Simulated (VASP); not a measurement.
# LaSb (Fm-3m) in VASP: single point with PBEsol

Aim: the single point of LaSb with PBEsol.

All numbers are computed with VASP 6.6.1; they aren't measurements. Logs are shortened: lines on timing, memory, paths and dates and some standing lists are left out, and cuts for length are marked.

## Step 1: The cell of the first run

It takes space group Fm-3m (No. 225, cubic). The conventional cell has a = 6.495 Å, b = 6.495 Å, c = 6.495 Å, α = 90.00°, β = 90.00°, γ = 90.00°. La (site symmetry m-3m) has 6 Sb at 3.25 Å within 4.3 Å. Within 4.3 Å of Sb (site symmetry m-3m) lie 6 La at 3.25 Å.

## Step 2: Single point, PBEsol

The input, INCAR:

```
  PREC = Accurate
  ENCUT = 500
  EDIFF = 1E-6
  ISMEAR = -1
  SIGMA = 0.1
  LREAL = False
  LASPH = True
  NELM = 200
  ALGO = Normal
  ISIF = 2
  LWAVE = False
  LCHARG = False
  GGA = PS
  NBANDS = 15
  GGA_COMPAT = False
  LMAXMIX = 6
```

The input, KPOINTS:

```
regular mesh
0
Gamma
  11 11 11
```

The input, POSCAR:

```
LaSb
1.0
    0.0000000000      3.2477276839      3.2477276839
    3.2477276839      0.0000000000      3.2477276839
    3.2477276839      3.2477276839      0.0000000000
La Sb
1 1
Direct
    0.0000000000      0.0000000000      0.0000000000
    0.5000000000      0.5000000000      0.5000000000
```

Potentials or basis: VASP PAW PBE potentials, release 64 (La, Sb).

Started as:

```bash
> cat potpaw_PBE.64/La/POTCAR potpaw_PBE.64/Sb/POTCAR > POTCAR
> mpirun -np 1 vasp_std > vasp.out
```

OUTCAR:

```text
PREC = Accurate
   ENCUT = 500
   EDIFF = 1E-6
   ISMEAR = -1
   LREAL = False
   LASPH = True
   NELM = 200
   ISIF = 2
   GGA = PS

 ion  position               nearest neighbor table
   1  0.000  0.000  0.000-   2 3.25   2 3.25   2 3.25   2 3.25   2 3.25   2 3.25
   2  0.500  0.500  0.500-   1 3.25   1 3.25   1 3.25   1 3.25   1 3.25   1 3.25

  LATTYP: Found a face centered cubic cell.
 ALAT       =     6.4954553678

  Lattice vectors:

 A1 = (   0.0000000000,   3.2477276839,   3.2477276839)
 A2 = (   3.2477276839,   0.0000000000,   3.2477276839)
 A3 = (   3.2477276839,   3.2477276839,   0.0000000000)

Analysis of symmetry for initial positions (statically):
=====================================================================
 Subroutine PRICEL returns:
 Original cell was already a primitive cell.

 Routine SETGRP: Setting up the symmetry group for a
 face centered cubic supercell.

 Subroutine GETGRP returns: Found 48 space group operations
 (whereof 48 operations were pure point group operations)
 out of a pool of 48 trial point group operations.

The static configuration has the point symmetry O_h .

Analysis of symmetry for dynamics (positions and initial velocities):
=====================================================================
 Subroutine PRICEL returns:
 Original cell was already a primitive cell.

 Routine SETGRP: Setting up the symmetry group for a
 face centered cubic supercell.

 Subroutine GETGRP returns: Found 48 space group operations
 (whereof 48 operations were pure point group operations)
 out of a pool of 48 trial point group operations.

The dynamic configuration has the point symmetry O_h .

 Subroutine INISYM returns: Found 48 space group operations
 (whereof 48 operations are pure point group operations),
 and found     1 'primitive' translations

----------------------------------------------------------------------------------------

                                     Primitive cell

  volume of cell :      68.5123

  direct lattice vectors                    reciprocal lattice vectors
     0.000000000  3.247727684  3.247727684    -0.153953794  0.153953794  0.153953794
     3.247727684  0.000000000  3.247727684     0.153953794 -0.153953794  0.153953794
     3.247727684  3.247727684  0.000000000     0.153953794  0.153953794 -0.153953794

  length of vectors
     4.592980537  4.592980537  4.592980537     0.266655794  0.266655794  0.266655794

  position of ions in fractional coordinates (direct lattice)
     0.000000000  0.000000000  0.000000000
     0.500000000  0.500000000  0.500000000

  ion indices of the primitive-cell ions
   primitive index   ion index
                 1           1
                 2           2

----------------------------------------------------------------------------------------

 KPOINTS: regular mesh

Automatic generation of k-mesh.
 Grid dimensions read from file:
 generate k-points for:   11   11   11

 Generating k-lattice:

  Cartesian coordinates                     Fractional coordinates (reciprocal lattice)
    -0.013995799  0.013995799  0.013995799     0.090909091  0.000000000  0.000000000
     0.013995799 -0.013995799  0.013995799     0.000000000  0.090909091  0.000000000
     0.013995799  0.013995799 -0.013995799     0.000000000  0.000000000  0.090909091

  Length of vectors
     0.024241436  0.024241436  0.024241436

  Shift w.r.t. Gamma in fractional coordinates (k-lattice)
     0.000000000  0.000000000  0.000000000

 Subroutine IBZKPT returns following result:
 ===========================================

 Found     56 irreducible k-points:

 Following reciprocal coordinates:
            Coordinates               Weight
  0.000000  0.000000  0.000000      1.000000
  0.090909  0.000000  0.000000      8.000000
  0.181818  0.000000  0.000000      8.000000
  0.272727  0.000000  0.000000      8.000000
  0.363636  0.000000  0.000000      8.000000
  0.454545  0.000000  0.000000      8.000000
[... 16 lines left out ...]
 -0.272727  0.181818  0.000000     24.000000
 -0.181818  0.181818  0.000000     12.000000
 [... further k-points ...]
   k-points           NKPTS =     56   k-points in BZ     NKDIM =     56   number of bands    NBANDS=     15
   number of dos      NEDOS =    301   number of ions     NIONS =      2
   total plane-waves  NPLWV =  46656
   dimension x,y,z NGX =    36 NGY =   36 NGZ =   36
   dimension x,y,z NGXF=    72 NGYF=   72 NGZF=   72
   ions per type =               1   1
   NGX,Y,Z   is equivalent  to a cutoff of  13.03, 13.03, 13.03 a.u.
   NGXF,Y,Z  is equivalent  to a cutoff of  26.06, 26.06, 26.06 a.u.
 SYSTEM =  unknown system
   PREC   = accura    normal or accurate (medium, high low for compatibility)
   ISTART =      0    job   : 0-new  1-cont  2-samecut
   ICHARG =      2    charge: 1-file 2-atom 10-const
   ISPIN  =      1    spin polarized calculation?
   LNONCOLLINEAR =      F non collinear calculations
   LSORBIT =      F    spin-orbit coupling
   LASPH  =      T    aspherical Exc in radial PAW
   ENCUT  =  500.0 eV  36.75 Ry    6.06 a.u.   8.37  8.37  8.37*2*pi/ulx,y,z
   NELM   =    200;   NELMIN=  2; NELMDL= -5     # of ELM steps
   EDIFF  = 0.1E-05   stopping-criterion for ELM
   LREAL  =      F    real-space projection
   EDIFFG = 0.1E-04   stopping-criterion for IOM
   NSW    =      0    number of steps for IOM
   IBRION =     -1    ionic relax: 0-MD 1-quasi-New 2-CG
   NFREE  =      0    steps in history (QN), initial steepest desc. (CG)
   ISIF   =      2    stress and relaxation
   ISYM   =      2    0-nonsym 1-usesym 2-fastsym
   POTIM  = 0.5000    time-step for ionic-motion
   TEBEG  =    0.0;   TEEND  =   0.0 temperature during run
   PSTRESS=    0.0 pullay stress
   NELECT =      16.0000    total number of electrons
   NUPDOWN=      -1.0000    fix difference up-down
   EMIN   =  10.00;   EMAX   =-10.00  energy-range for DOS
   EFERMI =   0.00;   METHOD = LEGACY
   ISMEAR =    -1;   SIGMA  =   0.10  broadening in eV -4-tet -1-fermi 0-gaus
   EFERMI_NEDOS =   21; number of points for ismear=-14 and -15
   IALGO  =     38    algorithm
   IMIX   =      4    mixing-type and parameters
     AMIX     =   0.40;   BMIX     =  1.00
     AMIX_MAG =   1.60;   BMIX_MAG =  1.00
  volume/ion in A,a.u.               =      34.26       231.17
  Fermi-wavevector in a.u.,A,eV,Ry     =   1.008150  1.905128 13.828509  1.016367
  Thomas-Fermi vector in A             =   2.140999
   LORBIT       =      0    0 simple, 1 ext, 2 COOP (PROOUT), +10 PAW based schemes
   GGA     = PS    functional components
   LHFCALC =     F    Hartree Fock is set to
   AEXX    =    0.0000 exact exchange contribution
   IVDW    =     0    specifies the selected vdW correction
   LEPSILON=     F    determine dielectric tensor
   LRPA    =     F    only Hartree local field effects (RPA)
 non-spin polarized calculation
  energy-cutoff  :      500.00
  volume of cell :       68.51
 maximum number of plane-waves:      1807
 NGX is ok and might be reduce to    36
   NGX = 17   NGY = 17   NGZ = 17

 number of electron      15.9999999 magnetization

 Free energy of the ion-electron system (eV)
  ---------------------------------------------------
  ext. energy  EPLUGINS =         0.00000000
  ---------------------------------------------------
  free energy    TOTEN  =       -12.41173991 eV

  energy without entropy =      -12.40048898  energy(sigma->0) =      -12.40611445

 E-fermi :   6.5727     XC(G=0):  -9.5224

 val. band max:        6.4727121849   @ k =   0.0909   0.0000   0.0000
 cond. band min:       6.5746275004   @ k =   0.0909   0.0909   0.0000
 fundamental gap:      0.1019153155
 Fermi energy:         6.5727143160

 k-point     1 :       0.0000    0.0000    0.0000
  band No.  band energies     occupation
      1     -25.9544      2.00000
      2      -9.5707      2.00000
      3      -9.5707      2.00000
      4      -9.5707      2.00000
      5      -2.4011      2.00000
      6       6.7726      0.23861
      7       6.7726      0.23861
      8       6.7726      0.23861
      9       7.7905      0.00001
     10       7.7905      0.00001
     11       7.7905      0.00001
     12       8.5089      0.00000
     13       8.5089      0.00000
     14       8.5633      0.00000
     15       8.9622      0.00000

 k-point     2 :       0.0909    0.0000    0.0000
  band No.  band energies     occupation
      1     -25.9529      2.00000
      2      -9.6000      2.00000
      3      -9.5718      2.00000
      4      -9.5718      2.00000
      5      -2.3115      2.00000
      6       6.2878      1.89056
      7       6.4727      1.46213
      8       6.4727      1.46213
      9       7.8511      0.00001
     10       7.8976      0.00000
     11       7.8976      0.00000
     12       8.6475      0.00000
     13       8.6475      0.00000
     14       8.6489      0.00000
     15       8.9654      0.00000

 k-point     3 :       0.1818    0.0000    0.0000
  band No.  band energies     occupation
      1     -25.9490      2.00000
      2      -9.6767      2.00000
      3      -9.5747      2.00000
      4      -9.5747      2.00000
      5      -2.0632      2.00000
      6       5.3839      1.99999
      7       5.9351      1.99660
      8       5.9351      1.99660
      9       7.9035      0.00000
     10       8.1346      0.00000
     11       8.1346      0.00000
     12       8.7848      0.00000
     13       8.7855      0.00000
     14       8.7855      0.00000
     15       8.9656      0.00000

 k-point     4 :       0.2727    0.0000    0.0000
  band No.  band energies     occupation
      1     -25.9439      2.00000
      2      -9.7731      2.00000
      3      -9.5785      2.00000
      4      -9.5785      2.00000
      5      -1.7136      2.00000
      6       4.4887      2.00000
      7       5.4506      1.99997
      8       5.4506      1.99997
      9       8.0188      0.00000
     10       8.4125      0.00000
     11       8.4125      0.00000
     12       8.8398      0.00000
     13       8.8398      0.00000
     14       8.8716      0.00000
     15       8.9689      0.00000
[... 307 lines left out ...]
 k-point    22 :      -0.3636    0.1818    0.0000
  band No.  band energies     occupation
      1     -25.9345      2.00000
      2      -9.8545      2.00000
      3      -9.6557      2.00000
      4      -9.5916      2.00000
      5      -1.2831      2.00000
      6       3.7331      2.00000
      7       5.0194      2.00000
      8       5.1253      2.00000
      9       8.4166      0.00000
     10       8.5929      0.00000
     11       8.5937      0.00000
     12       8.8193      0.00000
     13       8.8713      0.00000
     14       8.9219      0.00000
     15       8.9506      0.00000

 k-point    23 :      -0.2727    0.1818    0.0000
  band No.  band energies     occupation
      1     -25.9377      2.00000
      2      -9.8125      2.00000
      3      -9.6530      2.00000
      4      -9.5789      2.00000
      5      -1.4372      2.00000
      6       3.9507      2.00000
      7       5.0689      2.00000
      8       5.3710      1.99999
      9       8.3123      0.00000
     10       8.4318      0.00000
     11       8.6717      0.00000
     12       8.7783      0.00000
     13       8.8741      0.00000
     14       8.9060      0.00000
     15       8.9512      0.00000

 k-point    24 :      -0.1818    0.1818    0.0000
  band No.  band energies     occupation
      1     -25.9421      2.00000
      2      -9.7593      2.00000
      3      -9.6324      2.00000
      4      -9.5705      2.00000
      5      -1.6723      2.00000
      6       4.3686      2.00000
      7       5.2603      2.00000
      8       5.6665      1.99977
      9       8.1910      0.00000
     10       8.2361      0.00000
     11       8.6530      0.00000
     12       8.7299      0.00000
     13       8.8664      0.00000
     14       8.8753      0.00000
     15       8.9583      0.00000

 [... further k-points ...]

------------------------ aborting loop because EDIFF is reached ----------------------------------------

  FORCE on cell =-STRESS in cart. coord.  units (eV):
  Direction    XX          YY          ZZ          XY          YZ          ZX
  --------------------------------------------------------------------------------------
  -------------------------------------------------------------------------------------
  Total       -0.4815618     -0.4815618     -0.4815618      0.0000000      0.0000000     -0.0000000
  in kB      -11.2614359    -11.2614359    -11.2614359      0.0000000      0.0000000     -0.0000000
  external PRESSURE =     -11.2614359 kB  Pullay stress =       0.0000000 kB

 VOLUME and BASIS-vectors are now :
 -----------------------------------------------------------------------------
  energy-cutoff  :      500.00
  volume of cell :       68.51
      direct lattice vectors                 reciprocal lattice vectors
     0.000000000  3.247727684  3.247727684    -0.153953794  0.153953794  0.153953794
     3.247727684  0.000000000  3.247727684     0.153953794 -0.153953794  0.153953794
     3.247727684  3.247727684  0.000000000     0.153953794  0.153953794 -0.153953794

 POSITION                                       TOTAL-FORCE (eV/Angst)
 -----------------------------------------------------------------------------------
      0.00000      0.00000      0.00000        -0.000000     -0.000000     -0.000000
      3.24773      3.24773      3.24773         0.000000      0.000000      0.000000
 -----------------------------------------------------------------------------------
    total drift:                                0.000000      0.000000      0.000000

  FREE ENERGIE OF THE ION-ELECTRON SYSTEM (eV)
  ---------------------------------------------------
  free  energy   TOTEN  =       -12.4117399110 eV

  energy  without entropy=      -12.4004889794  energy(sigma->0) =      -12.40611445
```

Wall time 80 s (1 thread of Intel Xeon (Emerald Rapids), shared host); peak memory 0.26 GiB.

Results:

```yaml
Free_energy: -12.4117 eV
Pressure: -1.1 GPa
Band_gap_on_the_k_mesh: zero (bands 8 and 9 overlap by 0.50 eV)
```

Levels at points of the mesh, in eV from the Fermi level:
| k point | band 6 | band 7 | band 8 | band 9 | band 10 | band 11 |
| --- | --- | --- | --- | --- | --- | --- |
| (0.00, 0.00, 0.00) | 0.20 | 0.20 | 0.20 | 1.22 | 1.22 | 1.22 |

Caveat: the PAW data sets were made with another functional, which shifts forces and pressure a little; spin-orbit coupling is left out, which moves the levels of the heavy elements.

The gap in the log of VASP goes by the Fermi energy; the results here count the filled bands.